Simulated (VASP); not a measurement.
# SrC2 (R-3m) in VASP: further runs, part 2 of 2

VASP 6.6.1.

### Step 3. Single point, LDA

INCAR reads:

```
  PREC = Accurate
  ENCUT = 520
  EDIFF = 1E-7
  ISMEAR = -1
  SIGMA = 0.1
  LREAL = False
  LASPH = True
  NELM = 100
  ALGO = Normal
  ISIF = 2
  LWAVE = False
  LCHARG = False
  GGA = CA
  NBANDS = 16
```

KPOINTS reads:

```
Automatic mesh
0
Gamma
  3 3 3
```

POSCAR reads:

```
SrC2
1.0
    2.5173300000      1.4533800000      2.3066600000
   -2.5173300000      1.4533800000      2.3066600000
    0.0000000000     -2.9067600000      2.3066600000
Sr C
1 2
Direct
    0.0000000000      0.0000000000      0.0000000000
    0.5915600000      0.5915600000      0.5915600000
    0.4084400000      0.4084400000      0.4084400000
```

Potentials or basis: VASP PAW LDA potentials, release 64 (Sr_sv, C).

Started as:

```console
cat potpaw_LDA.64/Sr_sv/POTCAR potpaw_LDA.64/C/POTCAR > POTCAR
mpirun -np 1 vasp_std > vasp.out
```

OUTCAR:

```text
PREC = Accurate
   ENCUT = 520
   EDIFF = 1E-7
   ISMEAR = -1
   LREAL = False
   LASPH = True
   NELM = 100
   ISIF = 2
   GGA = CA

 ion  position               nearest neighbor table
   1  0.000  0.000  0.000-   2 2.83   3 2.83   2 2.95   3 2.95   2 2.95   2 2.95   3 2.95   3 2.95
                             2 3.41   3 3.41   3 3.41   2 3.41   3 3.41   2 3.41
   2  0.592  0.592  0.592-   3 1.27   1 2.83   1 2.95   1 2.95   1 2.95   1 3.41   1 3.41   1 3.41

   3  0.408  0.408  0.408-   2 1.27   1 2.83   1 2.95   1 2.95   1 2.95   1 3.41   1 3.41   1 3.41

  LATTYP: Found a trigonal (rhomboedric) cell.
 ALAT       =     3.7107875322
 COS(alpha) =     0.0795967974

  Lattice vectors:

 A1 = (   2.5173300000,   1.4533800000,   2.3066600000)
 A2 = (  -2.5173300000,   1.4533800000,   2.3066600000)
 A3 = (   0.0000000000,  -2.9067600000,   2.3066600000)

Analysis of symmetry for initial positions (statically):
=====================================================================
 Subroutine PRICEL returns:
 Original cell was already a primitive cell.

 Routine SETGRP: Setting up the symmetry group for a
 trigonal (rhombohedral) supercell.

 Subroutine GETGRP returns: Found 12 space group operations
 (whereof 12 operations were pure point group operations)
 out of a pool of 12 trial point group operations.

The static configuration has the point symmetry D_3d.

Analysis of symmetry for dynamics (positions and initial velocities):
=====================================================================
 Subroutine PRICEL returns:
 Original cell was already a primitive cell.

 Routine SETGRP: Setting up the symmetry group for a
 trigonal (rhombohedral) supercell.

 Subroutine GETGRP returns: Found 12 space group operations
 (whereof 12 operations were pure point group operations)
 out of a pool of 12 trial point group operations.

The dynamic configuration has the point symmetry D_3d.

[... 99 lines left out ...]
   IMIX   =      4    mixing-type and parameters
     AMIX     =   0.40;   BMIX     =  1.00
     AMIX_MAG =   1.60;   BMIX_MAG =  1.00
  volume/ion in A,a.u.               =      16.88       113.90
  Fermi-wavevector in a.u.,A,eV,Ry     =   1.159705  2.191525 18.298696  1.344916
  Thomas-Fermi vector in A             =   2.296295
   LORBIT       =      0    0 simple, 1 ext, 2 COOP (PROOUT), +10 PAW based schemes
   GGA     = CA    functional components
   LHFCALC =     F    Hartree Fock is set to
   AEXX    =    0.0000 exact exchange contribution
   IVDW    =     0    specifies the selected vdW correction
   LEPSILON=     F    determine dielectric tensor
   LRPA    =     F    only Hartree local field effects (RPA)
 non-spin polarized calculation
  energy-cutoff  :      520.00
  volume of cell :       50.64
 maximum number of plane-waves:      1373
   NGX = 13   NGY = 13   NGZ = 13

 number of electron      17.9999999 magnetization

 Free energy of the ion-electron system (eV)
  ---------------------------------------------------
  ext. energy  EPLUGINS =         0.00000000
  ---------------------------------------------------
  free energy    TOTEN  =       -21.40651781 eV

  energy without entropy =      -21.40641595  energy(sigma->0) =      -21.40646688

 E-fermi :   2.5798     XC(G=0):  -9.9930

 val. band max:        1.6775634800   @ k =  -0.3333   0.3333   0.3333
 cond. band min:       3.3719229997   @ k =   0.0000   0.0000   0.0000
 fundamental gap:      1.6943595197
 Fermi energy:         2.5797518293

 k-point     1 :       0.0000    0.0000    0.0000
  band No.  band energies     occupation
      1     -32.0389      2.00000
      2     -14.0147      2.00000
      3     -14.0146      2.00000
      4     -13.9168      2.00000
      5     -10.8440      2.00000
      6      -0.7619      2.00000
[... 91 lines left out ...]
      3     -14.2278      2.00000
      4     -14.2091      2.00000
      5     -10.2891      2.00000
      6      -2.4520      2.00000
[... 8 lines left out ...]
     15       9.9181      0.00000
     16      10.1799      0.00000

------------------------ aborting loop because EDIFF is reached ----------------------------------------

  FORCE on cell =-STRESS in cart. coord.  units (eV):
  Direction    XX          YY          ZZ          XY          YZ          ZX
  --------------------------------------------------------------------------------------
  -------------------------------------------------------------------------------------
  Total       -1.4572964     -1.4572941     -1.9367123      0.0000000      0.0000000     -0.0000000
  in kB      -46.1109763    -46.1109031    -61.2803916      0.0000000      0.0000000     -0.0000000
  external PRESSURE =     -51.1674237 kB  Pullay stress =       0.0000000 kB

 VOLUME and BASIS-vectors are now :
 -----------------------------------------------------------------------------
  energy-cutoff  :      520.00
  volume of cell :       50.64
      direct lattice vectors                 reciprocal lattice vectors
     2.517330000  1.453380000  2.306660000     0.198623144  0.114675217  0.144509088
    -2.517330000  1.453380000  2.306660000    -0.198623144  0.114675217  0.144509088
     0.000000000 -2.906760000  2.306660000     0.000000000 -0.229350434  0.144509088

 POSITION                                       TOTAL-FORCE (eV/Angst)
 -----------------------------------------------------------------------------------
      0.00000      0.00000      0.00000         0.000000      0.000000      0.000000
      0.00000      0.00000      4.09358        -0.000000      0.000000     -0.623021
      0.00000      0.00000      2.82640        -0.000000     -0.000000      0.623021
 -----------------------------------------------------------------------------------
    total drift:                                0.000000     -0.000000      0.000000

  FREE ENERGIE OF THE ION-ELECTRON SYSTEM (eV)
  ---------------------------------------------------
  free  energy   TOTEN  =       -21.4065178148 eV

  energy  without entropy=      -21.4064159531  energy(sigma->0) =      -21.40646688
```

OSZICAR:

```text
N       E                     dE             d eps       ncg     rms          rms(c)
DAV:   1     0.596788175079E+02    0.59679E+02   -0.90391E+03   192   0.106E+03
DAV:   2    -0.204514300551E+02   -0.80130E+02   -0.75205E+02   272   0.204E+02
DAV:   3    -0.242698772355E+02   -0.38184E+01   -0.38109E+01   304   0.392E+01
DAV:   4    -0.243005999713E+02   -0.30723E-01   -0.30713E-01   264   0.343E+00
DAV:   5    -0.243011615106E+02   -0.56154E-03   -0.56154E-03   256   0.341E-01    0.134E+01
DAV:   6    -0.216162533843E+02    0.26849E+01   -0.47813E+00   232   0.126E+01    0.113E+01
DAV:   7    -0.214189154544E+02    0.19734E+00   -0.14794E+00   256   0.667E+00    0.735E+00
DAV:   8    -0.214253625161E+02   -0.64471E-02   -0.27670E-01   240   0.276E+00    0.138E+00
DAV:   9    -0.214062482125E+02    0.19114E-01   -0.79713E-02   240   0.137E+00    0.372E-01
DAV:  10    -0.214065700989E+02   -0.32189E-03   -0.42527E-03   224   0.348E-01    0.193E-01
DAV:  11    -0.214065168289E+02    0.53270E-04   -0.43187E-04   272   0.122E-01    0.390E-02
DAV:  12    -0.214065178278E+02   -0.99888E-06   -0.21435E-05   200   0.311E-02    0.178E-02
DAV:  13    -0.214065187061E+02   -0.87829E-06   -0.35262E-06   304   0.101E-02    0.146E-02
DAV:  14    -0.214065178036E+02    0.90250E-06   -0.42858E-06   224   0.103E-02    0.305E-03
DAV:  15    -0.214065178148E+02   -0.11226E-07   -0.20699E-07   232   0.274E-03
   1 F= -.21406518E+02 E0= -.21406467E+02  d E =-.101862E-03
```

stdout:

```text
POSCAR found type information on POSCAR SrC
 POSCAR found :  2 types and       3 ions
 scaLAPACK will be used
 LDA part: xc-table for (Slater(with rela. corr.)+CA(PZ))
 , standard interpolation
 POSCAR, INCAR and KPOINTS ok, starting setup
 FFT: planning ... GRIDC
 FFT: planning ... GRID_SOFT
 FFT: planning ... GRID
 WAVECAR not read
 entering main loop
```

It took 5.6 s on 1 thread of Intel Xeon Platinum 8488C (Sapphire Rapids), shared host; peak memory 0.13 GiB.

What came out:

* Free energy: -21.4065 eV
* Pressure: -5.1 GPa
* Largest force: 0.623 eV/Å
* Band gap on the k mesh: 1.69 eV, indirect (least direct gap 2.40 eV)

Forces on the atoms (eV/Å):
```
Sr   0.000  0.000  0.000
C    0.000  0.000 -0.623
C    0.000  0.000  0.623
```

Stress tensor (GPa, compression positive):
```
-4.61  0.00  0.00
 0.00 -4.61  0.00
 0.00  0.00 -6.13
```

Caveat: the k mesh is coarse (spacing up to 0.57 Å⁻¹), so the values aren't converged; an odd mesh through Γ misses points on the zone boundary, where band edges often lie.
